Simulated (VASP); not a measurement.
# Lattice of VSe2, functional by functional

How much does the relaxed cell of VSe2 depend on the functional? The starting structure is a cell with measured lattice constants from the literature and the atomic positions of a computed structure of the Materials Project. The first relaxation on each setting starts from this cell expanded by 3 % in volume.

Main program and level: VASP 6.6.1; Kohn-Sham DFT with plane waves and PAW; PBEsol, LDA, PBE, PBEsol + D3(BJ), r2SCAN, PBEsol+U (V d 3.25 eV) and LDA+U (V d 3.25 eV).

**1. Set-up**

The structure is trigonal, space group P-3m1 (No. 164). Conventional cell: a = 3.356 Å, b = 3.356 Å, c = 6.104 Å, α = 90.00°, β = 90.00°, γ = 120.00°. Se has 3 V at 2.43 Å nearest. Nearest to V lie 6 Se at 2.43 Å. Farther neighbours and most contacts between anions are not listed.

Structure file:

```cif
data_structure
_symmetry_space_group_name_H-M 'P-3m1'
_symmetry_Int_Tables_number 164
_cell_length_a 3.3560
_cell_length_b 3.3560
_cell_length_c 6.1040
_cell_angle_alpha 90.000
_cell_angle_beta 90.000
_cell_angle_gamma 120.000
_cell_volume 59.54
loop_
_atom_site_label
_atom_site_type_symbol
_atom_site_symmetry_multiplicity
_atom_site_Wyckoff_symbol
_atom_site_fract_x
_atom_site_fract_y
_atom_site_fract_z
_atom_site_occupancy
Se1 Se 2 d 0.33333 0.66667 0.24127 1
V1 V 1 a 0.00000 0.00000 0.00000 1
```

**2. Relaxation with PBEsol**

PBEsol restores the gradient expansion of exchange and is tuned for the cells of solids. This run starts from the cell of an earlier relaxation, which isn't shown; the restart sets up the plane waves anew.

File INCAR:

```
SYSTEM = VSe2
PREC = Accurate
ENCUT = 450
EDIFF = 1E-06
NELM = 100
ISMEAR = 0
SIGMA = 0.05
LREAL = .FALSE.
ALGO = Normal
GGA = PS
NBANDS = 34
ISPIN = 2
MAGMOM = 0 0 0 0 2 -2
LASPH = .TRUE.
LMAXMIX = 4
LORBIT = 11
LWAVE = .FALSE.
LCHARG = .FALSE.
KPAR = 8
IBRION = 2
NSW = 50
ISIF = 3
EDIFFG = -0.006
```

File POSCAR:

```
VSe2
1.0
    3.2770884542      0.0000000000      0.0000000000
   -1.6385442271      2.8380418518      0.0000000000
    0.0000000000      0.0000000000     12.3391128897
Se V
4 2
Direct
    0.3333333333      0.6666666667      0.1274645303
    0.3333333333      0.6666666667      0.6274645303
    0.6666666667      0.3333333333      0.3725354697
    0.6666666667      0.3333333333      0.8725354697
    0.0000000000      0.0000000000      0.0000000000
    0.0000000000      0.0000000000      0.5000000000
```

File KPOINTS:

```
Automatic mesh
0
Gamma
9 9 4
0 0 0
```

The projector-augmented-wave data sets are Se and V_sv (PBE family, release 64).

On the command line:

```bash
$ mpirun -np 8 vasp_std
```

Log:

```text
[banner, memory and clock lines left out]
running    8 mpi-ranks, on    1 nodes
 distrk:  each k-point on    1 cores,    8 groups
 distr:  one band on    1 cores,    1 groups

 POSCAR found type information on POSCAR SeV
 POSCAR found :  2 types and       6 ions
|                                                                             |
|           W    W    AA    RRRRR   N    N  II  N    N   GGGG   !!!           |
|           W    W   A  A   R    R  NN   N  II  NN   N  G    G  !!!           |
|           W    W  A    A  R    R  N N  N  II  N N  N  G       !!!           |
|           W WW W  AAAAAA  RRRRR   N  N N  II  N  N N  G  GGG   !            |
|           WW  WW  A    A  R   R   N   NN  II  N   NN  G    G                |
|           W    W  A    A  R    R  N    N  II  N    N   GGGG   !!!           |
|                                                                             |
|     For optimal performance we recommend to set                             |
|       NCORE = 2 up to number-of-cores-per-socket                            |
|     NCORE specifies how many cores store one orbital (NPAR=cpu/NCORE).      |
|     This setting can greatly improve the performance of VASP for DFT.       |
|     The default, NCORE=1 might be grossly inefficient on modern             |
|     multi-core architectures or massively parallel machines. Do your        |
|     Unfortunately you need to use the default for GW and RPA                |
|     calculations (for HF NCORE is supported but not extensively tested      |
|     yet).                                                                   |
|                                                                             |

|                                                                             |
|               ----> ADVICE to this user running VASP <----                  |
|                                                                             |
|     You enforced a specific xc type in the INCAR file but a different       |
|     [... a line on the potential file left out ...]
|     I HOPE YOU KNOW WHAT YOU ARE DOING!                                     |
|                                                                             |

 LDA part: xc-table for (Slater+PW92), standard interpolation
 POSCAR, INCAR and KPOINTS ok, starting setup
 FFT: planning ... GRIDC
 FFT: planning ... GRID_SOFT
 FFT: planning ... GRID
 WAVECAR not read
 entering main loop
       N       E                     dE             d eps       ncg     rms          rms(c)
DAV:   1     0.464517950952E+03    0.46452E+03   -0.23448E+04  6544   0.128E+03
DAV:   2    -0.456658289656E+01   -0.46908E+03   -0.45019E+03  6412   0.377E+02
DAV:   3    -0.425387672223E+02   -0.37972E+02   -0.36310E+02  7446   0.973E+01
DAV:   4    -0.436327048413E+02   -0.10939E+01   -0.10873E+01  6782   0.149E+01
DAV:   5    -0.436446174326E+02   -0.11913E-01   -0.11904E-01  6852   0.182E+00    0.322E+01
DAV:   6    -0.480892895051E+02   -0.44447E+01   -0.41420E+01  6548   0.575E+01    0.325E+01
DAV:   7    -0.419902252920E+02    0.60991E+01   -0.78662E+01  6946   0.734E+01    0.177E+01
DAV:   8    -0.397115020445E+02    0.22787E+01   -0.79826E+00  6046   0.159E+01    0.957E+00
DAV:   9    -0.390667902276E+02    0.64471E+00   -0.89979E-01  6744   0.741E+00    0.312E+00
DAV:  10    -0.390169033387E+02    0.49887E-01   -0.27838E-01  6302   0.382E+00    0.101E+00
DAV:  11    -0.390278446759E+02   -0.10941E-01   -0.25589E-02  6038   0.982E-01    0.354E-01
DAV:  12    -0.390306968756E+02   -0.28522E-02   -0.55175E-03  6270   0.493E-01    0.289E-01
DAV:  13    -0.390304813611E+02    0.21551E-03   -0.14889E-03  5936   0.291E-01    0.138E-01
DAV:  14    -0.390309404320E+02   -0.45907E-03   -0.12609E-03  6668   0.170E-01    0.116E-01
DAV:  15    -0.390311308845E+02   -0.19045E-03   -0.51995E-04  6126   0.149E-01    0.966E-02
DAV:  16    -0.390312501167E+02   -0.11923E-03   -0.43706E-04  6868   0.843E-02    0.492E-02
DAV:  17    -0.390313091076E+02   -0.58991E-04   -0.39655E-04  6736   0.660E-02    0.237E-02
DAV:  18    -0.390313142583E+02   -0.51507E-05   -0.40792E-05  5292   0.397E-02    0.144E-02
DAV:  19    -0.390313131602E+02    0.10981E-05   -0.26215E-06  5166   0.113E-02    0.506E-03
DAV:  20    -0.390313131486E+02    0.11615E-07   -0.74475E-07  2924   0.449E-03
   1 F= -.39031313E+02 E0= -.39028776E+02  d E =-.390313E+02  mag=     0.0000
[...]
2 F= -.39031357E+02 E0= -.39028836E+02  d E =-.435950E-04  mag=     0.0000
[...]
3 F= -.39031356E+02 E0= -.39028839E+02  d E =-.430770E-04  mag=     0.0000
[...]
4 F= -.39031360E+02 E0= -.39028846E+02  d E =-.375298E-05  mag=    -0.0000
[...]
5 F= -.39031360E+02 E0= -.39028846E+02  d E =-.370085E-05  mag=     0.0000
 curvature:  -0.31 expect dE=-0.591E-05 dE for cont linesearch -0.101E-09
 trial: gam= 0.84415 g(F)=  0.974E-05 g(S)=  0.933E-05 ort =-0.651E-07 (trialstep = 0.443E+00)
 search vector abs. value=  0.282E-04
 bond charge predicted
       N       E                     dE             d eps       ncg     rms          rms(c)
DAV:   1    -0.390313663160E+02   -0.63368E-05   -0.23910E-04  5848   0.966E-02    0.169E-02
DAV:   2    -0.390313682465E+02   -0.19305E-05   -0.24130E-05  6580   0.373E-02    0.146E-02
DAV:   3    -0.390313655337E+02    0.27127E-05   -0.12053E-05  6604   0.332E-02    0.112E-02
DAV:   4    -0.390313649957E+02    0.53806E-06   -0.97734E-07  3204   0.796E-03
   6 F= -.39031365E+02 E0= -.39028853E+02  d E =-.506920E-05  mag=     0.0000
 trial-energy change:   -0.000005  1 .order   -0.000006   -0.000008   -0.000004
 step:   0.7779(harm=  0.7779)  dis= 0.00043  next Energy=   -39.031367 (dE=-0.740E-05)
 reached required accuracy - stopping structural energy minimisation
```

Run time: 71 s. Hardware: 8 MPI ranks of Intel Xeon 6975P-C (Granite Rapids), shared host; peak memory 3.2 GiB.

Lines that name or quote the potential files are left out of all logs, and their timing lines are given in words.

OUTCAR, selected parts (step 2):

```text
ion  position               nearest neighbor table
   1  0.333  0.667  0.127-   5 2.46   5 2.46   5 2.46
   2  0.333  0.667  0.627-   6 2.46   6 2.46   6 2.46
   3  0.667  0.333  0.373-   6 2.46   6 2.46   6 2.46
   4  0.667  0.333  0.873-   5 2.46   5 2.46   5 2.46
   5  0.000  0.000  0.000-   1 2.46   4 2.46   4 2.46   1 2.46   4 2.46   1 2.46
   6  0.000  0.000  0.500-   2 2.46   3 2.46   3 2.46   2 2.46   3 2.46   2 2.46

  LATTYP: Found a hexagonal cell.
 ALAT       =     3.2770884542
 C/A-ratio  =     3.7652669625

 Subroutine GETGRP returns: Found 12 space group operations
 (whereof 12 operations were pure point group operations)

The static configuration has the point symmetry D_3d.

 Found     43 irreducible k-points:

   k-points           NKPTS =     43   k-points in BZ     NKDIM =     43   number of bands    NBANDS=     34

   dimension x,y,z NGX =    24 NGY =   24 NGZ =   90
   dimension x,y,z NGXF=    48 NGYF=   48 NGZF=  180

   ENCUT  =  450.0 eV  33.07 Ry    5.75 a.u.   5.67  5.67 21.34*2*pi/ulx,y,z

   NELECT =      50.0000    total number of electrons

 k-points in reciprocal lattice and weights: Automatic mesh
   0.00000000  0.00000000  0.00000000       0.003
   0.11111111  0.00000000  0.00000000       0.019
   0.22222222  0.00000000  0.00000000       0.019
   0.33333333  0.00000000  0.00000000       0.019
   0.44444444  0.00000000  0.00000000       0.019
   0.11111111  0.11111111  0.00000000       0.019
   0.22222222  0.11111111  0.00000000       0.037
   0.33333333  0.11111111  0.00000000       0.037
   0.44444444  0.11111111  0.00000000       0.019
[...]
0.33333333  0.22222222  0.50000000       0.037
   0.33333333  0.33333333  0.50000000       0.006

 average (electrostatic) potential at core
       1 -52.4693       2 -52.4693       3 -52.4693       4 -52.4693       5 -74.8796
       6 -74.8796

 E-fermi :   5.8881

 spin component 1
 k-point     1 :       0.0000    0.0000    0.0000
  band No.  band energies     occupation
    ...
     19       3.6197      1.00000
     20       5.2701      1.00000
     21       5.4279      1.00000
     22       5.5500      1.00000
     23       5.5500      1.00000
     24       5.9288      0.12486
     25       5.9288      0.12486
     26       6.3564      0.00000
     27       6.7365      0.00000
     28       6.7365      0.00000
    ...

 k-point     2 :       0.1111    0.0000    0.0000
  band No.  band energies     occupation
    ...
     21       4.9566      1.00000
     22       5.2346      1.00000
     23       5.3800      1.00000
     24       5.5027      1.00000
     25       5.5131      1.00000
     26       5.9999      0.00078
     27       6.5988      0.00000
     28       6.9783      0.00000
     29       7.0892      0.00000
     30       7.1067      0.00000
    ...

 k-point     3 :       0.2222    0.0000    0.0000
  band No.  band energies     occupation
    ...
     22       4.8296      1.00000
     23       4.9020      1.00000
     24       5.0147      1.00000
     25       5.3160      1.00000
     26       5.7217      1.00000
     27       6.5640      0.00000
     28       6.9653      0.00000
     29       7.1736      0.00000
     30       7.2058      0.00000
     31       7.8712      0.00000
    ...

 k-point     4 :       0.3333    0.0000    0.0000
  band No.  band energies     occupation
    ...
     22       3.8286      1.00000
     23       4.7101      1.00000
     24       4.9112      1.00000
     25       5.0841      1.00000
     26       5.3745      1.00000
     27       6.7282      0.00000
     28       6.7975      0.00000
     29       7.0523      0.00000
     30       7.1495      0.00000
     31       8.3707      0.00000
    ...

 k-point     5 :       0.4444    0.0000    0.0000
  band No.  band energies     occupation
    ...
     22       3.9610      1.00000
     23       4.6993      1.00000
     24       4.8057      1.00000
     25       5.0222      1.00000
     26       5.2236      1.00000
     27       6.5545      0.00000
     28       6.9304      0.00000
     29       6.9794      0.00000
     30       7.3561      0.00000
     31       8.6688      0.00000
    ...

 k-point     6 :       0.1111    0.1111    0.0000
  band No.  band energies     occupation
    ...
     21       4.0081      1.00000
     22       4.4247      1.00000
     23       4.6528      1.00000
     24       5.3073      1.00000
     25       5.5090      1.00000
     26       6.0056      0.00044
     27       6.6544      0.00000
     28       6.8523      0.00000
     29       7.0178      0.00000
     30       7.3138      0.00000
    ...

  Total        0.0200652      0.0200652      0.0299804     -0.0000000      0.0000000      0.0000000
  in kB        0.2804358      0.2804358      0.4190122     -0.0000000      0.0000000      0.0000000
  external PRESSURE =       0.3266279 kB  Pullay stress =       0.0000000 kB

  energy-cutoff  :      450.00
  volume of cell :      114.64
      direct lattice vectors                 reciprocal lattice vectors
     3.275127321  0.000000000  0.000000000     0.305331641  0.176283305 -0.000000000
    -1.637563660  2.836343460 -0.000000000    -0.000000000  0.352566610  0.000000000
     0.000000000  0.000000000 12.340541739    -0.000000000  0.000000000  0.081033720

 POSITION                                       TOTAL-FORCE (eV/Angst)
 -----------------------------------------------------------------------------------
     -0.00000      1.89090      1.57373         0.000000     -0.000000      0.002357
     -0.00000      1.89090      7.74400         0.000000     -0.000000      0.002357
      1.63756      0.94545      4.59654        -0.000000      0.000000     -0.002357
      1.63756      0.94545     10.76681        -0.000000      0.000000     -0.002357
      0.00000      0.00000      0.00000         0.000000     -0.000000     -0.000000
      0.00000      0.00000      6.17027         0.000000      0.000000     -0.000000
 -----------------------------------------------------------------------------------
    total drift:                               -0.000000     -0.000000      0.000000

  FREE ENERGIE OF THE ION-ELECTRON SYSTEM (eV)
  ---------------------------------------------------
  free  energy   TOTEN  =       -39.0313649957 eV

  energy  without entropy=      -39.0263409451  energy(sigma->0) =      -39.02885297

 reached required accuracy - stopping structural energy minimisation

 total charge
# of ion       s       p       d       tot
------------------------------------------
    1        1.484   2.313   0.058   3.854
    2        1.484   2.313   0.058   3.854
    3        1.484   2.313   0.058   3.854
    4        1.484   2.313   0.058   3.854
    5        2.247   6.230   3.085  11.561
    6        2.247   6.230   3.085  11.561
--------------------------------------------------
tot         10.429  21.710   6.399  38.538

 magnetization (x)
# of ion       s       p       d       tot
------------------------------------------
    1       -0.001  -0.019   0.002  -0.017
    2        0.001   0.019  -0.002   0.017
    3        0.001   0.019  -0.002   0.017
    4       -0.001  -0.019   0.002  -0.017
    5        0.005   0.003   0.379   0.388
    6       -0.005  -0.003  -0.379  -0.388
--------------------------------------------------
tot          0.000   0.000   0.000   0.000

[... 1 further part left out ...]
```

The PAW data sets were made with PBE, which is usual practice but a small mismatch for other functionals. The run keeps the 12 symmetry operations of its start, so it cannot find a distortion of lower symmetry.

With PBEsol the relaxed cell holds 19.106 Å³ an atom, -3.73 % against the measured cell, with a = 3.275 Å and c = 6.170 Å. Pressures at 0.985 and 1.015 times this volume, from two more relaxations that aren't shown, give a bulk modulus of 28.2 GPa.

**3. Relaxation with LDA**

LDA, the lowest rung, knows the local density alone. This run starts from the cell of an earlier relaxation, which isn't shown; the restart sets up the plane waves anew.

INCAR, as its differences from that of step 2:

```diff
@@ -9,3 +9,3 @@
 ALGO = Normal
-GGA = PS
+GGA = CA
 NBANDS = 34
```

File POSCAR:

```
VSe2
1.0
    3.2533845275      0.0000000000      0.0000000000
   -1.6266922638      2.8175136491      0.0000000000
    0.0000000000      0.0000000000     11.8811201143
Se V
4 2
Direct
    0.3333333333      0.6666666667      0.1311527882
    0.3333333333      0.6666666667      0.6311527882
    0.6666666667      0.3333333333      0.3688472118
    0.6666666667      0.3333333333      0.8688472118
    0.0000000000      0.0000000000      0.0000000000
    0.0000000000      0.0000000000      0.5000000000
```

KPOINTS is that of step 2.

PAW data sets: Se and V_sv (LDA family, release 64).

On the command line:

```bash
$ mpirun -np 8 vasp_std
```

Log:

```text
[banner, memory and clock lines left out]
running    8 mpi-ranks, on    1 nodes
[...]
[... a notice as in an earlier step ...]

 LDA part: xc-table for (Slater(with rela. corr.)+CA(PZ))
 , standard interpolation
 POSCAR, INCAR and KPOINTS ok, starting setup
[...]
entering main loop
       N       E                     dE             d eps       ncg     rms          rms(c)
DAV:   1     0.465398642072E+03    0.46540E+03   -0.23435E+04  6504   0.129E+03
DAV:   2    -0.513449883126E+01   -0.47053E+03   -0.45120E+03  6360   0.379E+02
DAV:   3    -0.439247551280E+02   -0.38790E+02   -0.37045E+02  7450   0.987E+01
DAV:   4    -0.450466638279E+02   -0.11219E+01   -0.11155E+01  6806   0.150E+01
[...]
DAV:  17    -0.409363363598E+02   -0.13549E-03   -0.36754E-03  6814   0.156E-01    0.364E-02
DAV:  18    -0.409363493782E+02   -0.13018E-04   -0.26098E-04  6056   0.469E-02    0.186E-02
DAV:  19    -0.409363499323E+02   -0.55409E-06   -0.50306E-06  5226   0.125E-02
   1 F= -.40936350E+02 E0= -.40933887E+02  d E =-.409363E+02  mag=     0.0000
[... from here on, the cycles between the ionic steps are left out ...]
   2 F= -.40936401E+02 E0= -.40933944E+02  d E =-.505749E-04  mag=    -0.0000
   3 F= -.40936403E+02 E0= -.40933946E+02  d E =-.527940E-04  mag=     0.0000
   4 F= -.40936403E+02 E0= -.40933946E+02  d E =-.533336E-04  mag=    -0.0000
   5 F= -.40936403E+02 E0= -.40933946E+02  d E =-.533666E-04  mag=    -0.0000
   6 F= -.40936420E+02 E0= -.40933965E+02  d E =-.165244E-04  mag=    -0.0000
   7 F= -.40936419E+02 E0= -.40933964E+02  d E =-.154271E-04  mag=    -0.0000
   8 F= -.40936419E+02 E0= -.40933965E+02  d E =-.158455E-04  mag=    -0.0000
   9 F= -.40936437E+02 E0= -.40933982E+02  d E =-.181800E-04  mag=    -0.0000
  10 F= -.40936448E+02 E0= -.40933991E+02  d E =-.287168E-04  mag=    -0.0000
  11 F= -.40936431E+02 E0= -.40933969E+02  d E =0.167949E-04  mag=    -0.0000
  12 F= -.40936444E+02 E0= -.40933985E+02  d E =0.431829E-05  mag=    -0.0000
  13 F= -.40936445E+02 E0= -.40933988E+02  d E =0.278713E-05  mag=    -0.0000
  14 F= -.40936446E+02 E0= -.40933990E+02  d E =0.175216E-05  mag=    -0.0000
  15 F= -.40936447E+02 E0= -.40933990E+02  d E =0.679298E-06  mag=    -0.0000
[...]
reached required accuracy - stopping structural energy minimisation
```

The job ended after 2.1 min (8 MPI ranks; peak memory 2.9 GiB; 13 min of CPU time).

From OUTCAR (step 3):

```text
  Total        0.0184898      0.0184898     -0.0148407     -0.0000000      0.0000000     -0.0000000
  in kB        0.2724532      0.2724532     -0.2186838     -0.0000000      0.0000000     -0.0000000
  external PRESSURE =       0.1087409 kB  Pullay stress =       0.0000000 kB

 POSITION                                       TOTAL-FORCE (eV/Angst)
 -----------------------------------------------------------------------------------
     -0.00000      1.87759      1.55840        -0.000000      0.000000     -0.003850
     -0.00000      1.87759      7.49402        -0.000000      0.000000     -0.003850
      1.62604      0.93880      4.37722         0.000000     -0.000000      0.003850
      1.62604      0.93880     10.31284         0.000000     -0.000000      0.003850
      0.00000      0.00000      0.00000         0.000000      0.000000     -0.000000
      0.00000      0.00000      5.93562         0.000000      0.000000     -0.000000
 -----------------------------------------------------------------------------------
    total drift:                                0.000000      0.000000      0.000000

  FREE ENERGIE OF THE ION-ELECTRON SYSTEM (eV)
  ---------------------------------------------------
  free  energy   TOTEN  =       -40.9364471820 eV

  energy  without entropy=      -40.9315332783  energy(sigma->0) =      -40.93399023

 magnetization (x)
# of ion       s       p       d       tot
------------------------------------------
    1       -0.000  -0.000   0.000  -0.000
    2        0.000   0.000  -0.000   0.000
    3        0.000   0.000  -0.000   0.000
    4       -0.000  -0.000   0.000  -0.000
    5        0.000   0.000   0.000   0.000
    6       -0.000  -0.000  -0.000  -0.000
--------------------------------------------------
tot          0.000   0.000   0.000   0.000

[... 2 parts as in an earlier step ...]

[... 2 further parts left out ...]
[key lines of the parts left out:]
E-fermi :   6.5673
```

Logs of long relaxations may skip ionic steps without a mark.

With LDA the relaxed cell holds 18.122 Å³ an atom, -8.69 % against the measured cell, with a = 3.252 Å and c = 5.936 Å. That is -5.15 % from PBEsol. Pressures at 0.985 and 1.015 times this volume, from two more relaxations that aren't shown, give a bulk modulus of 49.3 GPa.

[end of part 1 of 3]

[Lines on the potential files, build, host, timing and source positions are cut from VASP's logs without a mark.]

[Logs are printed without paths, hosts, clocks, repeated set-up lines and the standing remarks that a program may print on its own settings, such as how far it seeks lower states.]

[Hosts, paths, dates, database ids (printed as entryN), source tags and the programs' standing remarks are cut or masked in the printed files.]
